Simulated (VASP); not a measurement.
# LiPt2 (Fd-3m) in VASP: a series of runs

The runs below take LiPt2 through single point, with r2SCAN.

Program: VASP 6.6.1. These are calculated values, not measurements. Logs are shortened: lines on timing, memory, paths and dates and some standing lists are left out, and cuts for length are marked.

**1. The cell of the first run**

It takes space group Fd-3m (No. 227, cubic). The conventional cell has a = 7.380 Å, b = 7.380 Å, c = 7.380 Å, α = 90.00°, β = 90.00°, γ = 90.00°. Within 4.0 Å of Li (site symmetry -43m) lie 12 Pt at 3.06 Å and 4 Li at 3.20 Å. Pt (site symmetry -3m) has 6 Pt at 2.61 Å and 6 Li at 3.06 Å within 3.4 Å.

**2. Single point, r2SCAN**

POSCAR reads:

```
LiPt2
1.0
    0.0000000000      3.6898941582      3.6898941582
    3.6898941582      0.0000000000      3.6898941582
    3.6898941582      3.6898941582      0.0000000000
Li Pt
2 4
Direct
    0.5000000000      0.5000000000      0.5000000000
    0.7500000000      0.7500000000      0.7500000000
    0.1250000000      0.1250000000      0.1250000000
    0.6250000000      0.1250000000      0.1250000000
    0.1250000000      0.1250000000      0.6250000000
    0.1250000000      0.6250000000      0.1250000000
```

INCAR.step1 reads:

```
SYSTEM = LiPt2
PREC = Accurate ; ENCUT = 520
ISMEAR = 0 ; SIGMA = 0.1
LREAL = .False. ; LASPH = .True.
NELM = 60 ; NBANDS = 32
GGA = PE ; ALGO = Normal
EDIFF = 1E-4 ; LWAVE = .True.
LCHARG = .False.
```

INCAR.step2 reads:

```
SYSTEM = LiPt2
PREC = Accurate ; ENCUT = 520
EDIFF = 1E-6 ; ISMEAR = 0
SIGMA = 0.1 ; LREAL = .False.
LASPH = .True. ; NELM = 60
ALGO = Normal ; ISIF = 2
LWAVE = .False. ; LCHARG = .False.
METAGGA = R2SCAN ; LMIXTAU = .True.
NBANDS = 32 ; ISTART = 1
```

KPOINTS reads:

```
regular mesh
0
Gamma
  8 8 8
  0 0 0
```

Potentials or basis: VASP PAW PBE potentials, release 64 (Li_sv, Pt).

Run with:

```
$ cat potpaw_PBE.64/Li_sv/POTCAR potpaw_PBE.64/Pt/POTCAR > POTCAR
$ cp INCAR.step1 INCAR
$ mpirun -np 1 vasp_std > vasp.out
$ cp INCAR.step2 INCAR
$ mpirun -np 1 vasp_std > vasp.out
```

OUTCAR:

```text
SYSTEM = LiPt2
   PREC = Accurate
   ENCUT = 520
   EDIFF = 1E-6
   ISMEAR = 0
   LREAL = .False.
   LASPH = .True.
   NELM = 60
   ISIF = 2
   METAGGA = R2SCAN
   ISTART = 1

 ion  position               nearest neighbor table
   1  0.500  0.500  0.500-
   2  0.750  0.750  0.750-
   3  0.125  0.125  0.125-   4 2.61   5 2.61   6 2.61   5 2.61   6 2.61   4 2.61
   4  0.625  0.125  0.125-   3 2.61   5 2.61   6 2.61   3 2.61   5 2.61   6 2.61
   5  0.125  0.125  0.625-   3 2.61   3 2.61   4 2.61   6 2.61   6 2.61   4 2.61
   6  0.125  0.625  0.125-   3 2.61   5 2.61   3 2.61   4 2.61   5 2.61   4 2.61

  LATTYP: Found a face centered cubic cell.
 ALAT       =     7.3797883164

  Lattice vectors:

 A1 = (   0.0000000000,   3.6898941582,   3.6898941582)
 A2 = (   3.6898941582,   0.0000000000,   3.6898941582)
 A3 = (   3.6898941582,   3.6898941582,   0.0000000000)

Analysis of symmetry for initial positions (statically):
=====================================================================
 Subroutine PRICEL returns:
 Original cell was already a primitive cell.

 Routine SETGRP: Setting up the symmetry group for a
 face centered cubic supercell.

 Subroutine GETGRP returns: Found 48 space group operations
 (whereof 24 operations were pure point group operations)
 out of a pool of 48 trial point group operations.

The static configuration has the point symmetry T_d .
 The point group associated with its full space group is O_h .

Analysis of symmetry for dynamics (positions and initial velocities):
=====================================================================
 Subroutine PRICEL returns:
 Original cell was already a primitive cell.

 Routine SETGRP: Setting up the symmetry group for a
 face centered cubic supercell.

 Subroutine GETGRP returns: Found 48 space group operations
 (whereof 24 operations were pure point group operations)
 out of a pool of 48 trial point group operations.

The dynamic configuration has the point symmetry T_d .
 The point group associated with its full space group is O_h .

 Subroutine INISYM returns: Found 48 space group operations
 (whereof 24 operations are pure point group operations),
 and found     1 'primitive' translations

----------------------------------------------------------------------------------------

                                     Primitive cell

  volume of cell :     100.4782

  direct lattice vectors                    reciprocal lattice vectors
     0.000000000  3.689894158  3.689894158    -0.135505242  0.135505242  0.135505242
     3.689894158  0.000000000  3.689894158     0.135505242 -0.135505242  0.135505242
     3.689894158  3.689894158  0.000000000     0.135505242  0.135505242 -0.135505242

  length of vectors
     5.218298362  5.218298362  5.218298362     0.234701963  0.234701963  0.234701963

  position of ions in fractional coordinates (direct lattice)
     0.500000000  0.500000000  0.500000000
     0.750000000  0.750000000  0.750000000
     0.125000000  0.125000000  0.125000000
     0.625000000  0.125000000  0.125000000
     0.125000000  0.125000000  0.625000000
     0.125000000  0.625000000  0.125000000

  ion indices of the primitive-cell ions
   primitive index   ion index
                 1           1
                 2           2
                 3           3
                 4           4
                 5           5
                 6           6

----------------------------------------------------------------------------------------

 KPOINTS: regular mesh

Automatic generation of k-mesh.
 Grid dimensions read from file:
 generate k-points for:    8    8    8

 Generating k-lattice:

  Cartesian coordinates                     Fractional coordinates (reciprocal lattice)
    -0.016938155  0.016938155  0.016938155     0.125000000  0.000000000  0.000000000
     0.016938155 -0.016938155  0.016938155     0.000000000  0.125000000  0.000000000
     0.016938155  0.016938155 -0.016938155     0.000000000  0.000000000  0.125000000

  Length of vectors
     0.029337745  0.029337745  0.029337745

  Shift w.r.t. Gamma in fractional coordinates (k-lattice)
     0.000000000  0.000000000  0.000000000

 Subroutine IBZKPT returns following result:
 ===========================================

 Found     29 irreducible k-points:

 Following reciprocal coordinates:
            Coordinates               Weight
  0.000000  0.000000  0.000000      1.000000
  0.125000  0.000000  0.000000      8.000000
  0.250000  0.000000  0.000000      8.000000
  0.375000  0.000000  0.000000      8.000000
  0.500000  0.000000  0.000000      4.000000
  0.125000  0.125000  0.000000      6.000000
[... 16 lines left out ...]
  0.500000  0.250000  0.125000     48.000000
 -0.375000  0.250000  0.125000     24.000000
 [... further k-points ...]
   k-points           NKPTS =     29   k-points in BZ     NKDIM =     29   number of bands    NBANDS=     32
   number of dos      NEDOS =    301   number of ions     NIONS =      6
   total plane-waves  NPLWV =  64000
   dimension x,y,z NGX =    40 NGY =   40 NGZ =   40
   dimension x,y,z NGXF=    80 NGYF=   80 NGZF=   80
   ions per type =               2   4
   NGX,Y,Z   is equivalent  to a cutoff of  12.74, 12.74, 12.74 a.u.
   NGXF,Y,Z  is equivalent  to a cutoff of  25.49, 25.49, 25.49 a.u.
 SYSTEM =  LiPt2
   PREC   = accura    normal or accurate (medium, high low for compatibility)
   ISTART =      1    job   : 0-new  1-cont  2-samecut
   ICHARG =      0    charge: 1-file 2-atom 10-const
   ISPIN  =      1    spin polarized calculation?
   LNONCOLLINEAR =      F non collinear calculations
   LSORBIT =      F    spin-orbit coupling
   LASPH  =      T    aspherical Exc in radial PAW
   ENCUT  =  520.0 eV  38.22 Ry    6.18 a.u.   9.70  9.70  9.70*2*pi/ulx,y,z
   NELM   =     60;   NELMIN=  2; NELMDL=  0     # of ELM steps
   EDIFF  = 0.1E-05   stopping-criterion for ELM
   LREAL  =      F    real-space projection
   EDIFFG = 0.1E-04   stopping-criterion for IOM
   NSW    =      0    number of steps for IOM
   IBRION =     -1    ionic relax: 0-MD 1-quasi-New 2-CG
   NFREE  =      0    steps in history (QN), initial steepest desc. (CG)
   ISIF   =      2    stress and relaxation
   ISYM   =      2    0-nonsym 1-usesym 2-fastsym
   POTIM  = 0.5000    time-step for ionic-motion
   TEBEG  =    0.0;   TEEND  =   0.0 temperature during run
   PSTRESS=    0.0 pullay stress
   NELECT =      46.0000    total number of electrons
   NUPDOWN=      -1.0000    fix difference up-down
   EMIN   =  10.00;   EMAX   =-10.00  energy-range for DOS
   EFERMI =   0.00;   METHOD = LEGACY
   ISMEAR =     0;   SIGMA  =   0.10  broadening in eV -4-tet -1-fermi 0-gaus
   EFERMI_NEDOS =   21; number of points for ismear=-14 and -15
   IALGO  =     38    algorithm
   IMIX   =      4    mixing-type and parameters
     AMIX     =   0.40;   BMIX     =  1.00
     AMIX_MAG =   1.60;   BMIX_MAG =  1.00
  volume/ion in A,a.u.               =      16.75       113.01
  Fermi-wavevector in a.u.,A,eV,Ry     =   1.261741  2.384345 21.660342  1.591990
  Thomas-Fermi vector in A             =   2.395185
   LORBIT       =      0    0 simple, 1 ext, 2 COOP (PROOUT), +10 PAW based schemes
   METAGGA = R2SCAN    functional components
   LHFCALC =     F    Hartree Fock is set to
   AEXX    =    0.0000 exact exchange contribution
   IVDW    =     0    specifies the selected vdW correction
   LEPSILON=     F    determine dielectric tensor
   LRPA    =     F    only Hartree local field effects (RPA)
 non-spin polarized calculation
 Gauss-broadening in eV      SIGMA  =   0.10
  energy-cutoff  :      520.00
  volume of cell :      100.48
 maximum number of plane-waves:      2733
   NGX = 19   NGY = 19   NGZ = 19

 number of electron      46.0000017 magnetization

 Free energy of the ion-electron system (eV)
  ---------------------------------------------------
  ext. energy  EPLUGINS =         0.00000000
  ---------------------------------------------------
  free energy    TOTEN  =      -213.63541649 eV

  energy without entropy =     -213.61903310  energy(sigma->0) =     -213.62722479

 E-fermi :   6.0835     XC(G=0): -11.7441

 val. band max:        6.0671748940   @ k =  -0.2500   0.1250   0.0000
 cond. band min:       6.0918262536   @ k =   0.5000   0.3750   0.1250
 fundamental gap:      0.0246513596
 Fermi energy:         6.0835056731

 k-point     1 :       0.0000    0.0000    0.0000
  band No.  band energies     occupation
      1     -41.2507      2.00000
      2     -41.2443      2.00000
      3      -3.2426      2.00000
      4      -0.0086      2.00000
      5      -0.0043      2.00000
      6      -0.0043      2.00000
[... 24 lines left out ...]
     31      13.0433      0.00000
     32      13.0433      0.00000

 k-point     2 :       0.1250    0.0000    0.0000
  band No.  band energies     occupation
      1     -41.2505      2.00000
      2     -41.2444      2.00000
      3      -3.0896      2.00000
      4       0.0361      2.00000
      5       0.1015      2.00000
      6       0.1015      2.00000
[... 24 lines left out ...]
     31      13.2544      0.00000
     32      13.6664      0.00000

 k-point     3 :       0.2500    0.0000    0.0000
  band No.  band energies     occupation
      1     -41.2500      2.00000
      2     -41.2449      2.00000
      3      -2.6833      2.00000
      4       0.1826      2.00000
      5       0.3657      2.00000
      6       0.3657      2.00000
[... 24 lines left out ...]
     31      13.7224      0.00000
     32      14.2028      0.00000

 k-point     4 :       0.3750    0.0000    0.0000
  band No.  band energies     occupation
      1     -41.2493      2.00000
      2     -41.2456      2.00000
      3      -2.2135      2.00000
      4       0.5145      2.00000
      5       0.6215      2.00000
      6       0.6215      2.00000
[... 654 lines left out ...]
     31      14.4114      0.00000
     32      15.3023      0.00000

 k-point    23 :       0.5000    0.2500    0.1250
  band No.  band energies     occupation
      1     -41.2489      2.00000
      2     -41.2460      2.00000
      3      -1.7855      2.00000
      4       0.3634      2.00000
      5       0.8628      2.00000
      6       1.0305      2.00000
[... 24 lines left out ...]
     31      14.7309      0.00000
     32      15.3696      0.00000

 k-point    24 :      -0.3750    0.2500    0.1250
  band No.  band energies     occupation
      1     -41.2485      2.00000
      2     -41.2464      2.00000
      3      -1.5272      2.00000
      4       0.5927      2.00000
      5       1.0367      2.00000
      6       1.1462      2.00000
[... 24 lines left out ...]
     31      14.2431      0.00000
     32      15.4147      0.00000

 [... further k-points ...]

------------------------ aborting loop because EDIFF is reached ----------------------------------------

  FORCE on cell =-STRESS in cart. coord.  units (eV):
  Direction    XX          YY          ZZ          XY          YZ          ZX
  --------------------------------------------------------------------------------------
  -------------------------------------------------------------------------------------
  Total       -0.0222228     -0.0222228     -0.0222228      0.0000000      0.0000000      0.0000000
  in kB       -0.3543538     -0.3543538     -0.3543538      0.0000000      0.0000000      0.0000000
  external PRESSURE =      -0.3543538 kB  Pullay stress =       0.0000000 kB

 VOLUME and BASIS-vectors are now :
 -----------------------------------------------------------------------------
  energy-cutoff  :      520.00
  volume of cell :      100.48
      direct lattice vectors                 reciprocal lattice vectors
     0.000000000  3.689894158  3.689894158    -0.135505242  0.135505242  0.135505242
     3.689894158  0.000000000  3.689894158     0.135505242 -0.135505242  0.135505242
     3.689894158  3.689894158  0.000000000     0.135505242  0.135505242 -0.135505242

 POSITION                                       TOTAL-FORCE (eV/Angst)
 -----------------------------------------------------------------------------------
      3.68989      3.68989      3.68989        -0.000000     -0.000000     -0.000000
      5.53484      5.53484      5.53484         0.000000      0.000000      0.000000
      0.92247      0.92247      0.92247         0.000000     -0.000000     -0.000000
      0.92247      2.76742      2.76742        -0.000000      0.000000     -0.000000
      2.76742      2.76742      0.92247        -0.000000      0.000000     -0.000000
      2.76742      0.92247      2.76742        -0.000000      0.000000     -0.000000
 -----------------------------------------------------------------------------------
    total drift:                                0.000000     -0.000000      0.000000

  FREE ENERGIE OF THE ION-ELECTRON SYSTEM (eV)
  ---------------------------------------------------
  free  energy   TOTEN  =      -213.6354164855 eV

  energy  without entropy=     -213.6190330960  energy(sigma->0) =     -213.62722479
```

Run time: 6.2 min. Hardware: 1 thread of Intel Xeon Platinum 8259CL at 2.50GHz (Skylake/Cascade Lake), shared host; peak memory 0.29 GiB.

What came out:

- Free energy: -213.6354 eV
- Band gap on the k mesh: zero (bands 23 and 24 overlap by 2.48 eV)

Caveat: the cutoff is under 1.25 times the usual one of these potentials, so pressure, stress and relaxed cells hold a basis-set (Pulay) error; the PAW data sets were made with another functional, which shifts forces and pressure a little; spin-orbit coupling is left out, which moves the levels of the heavy elements.

(Continued in part 2 of 2.)

The gap in the log of VASP goes by the Fermi energy; the results here count the filled bands.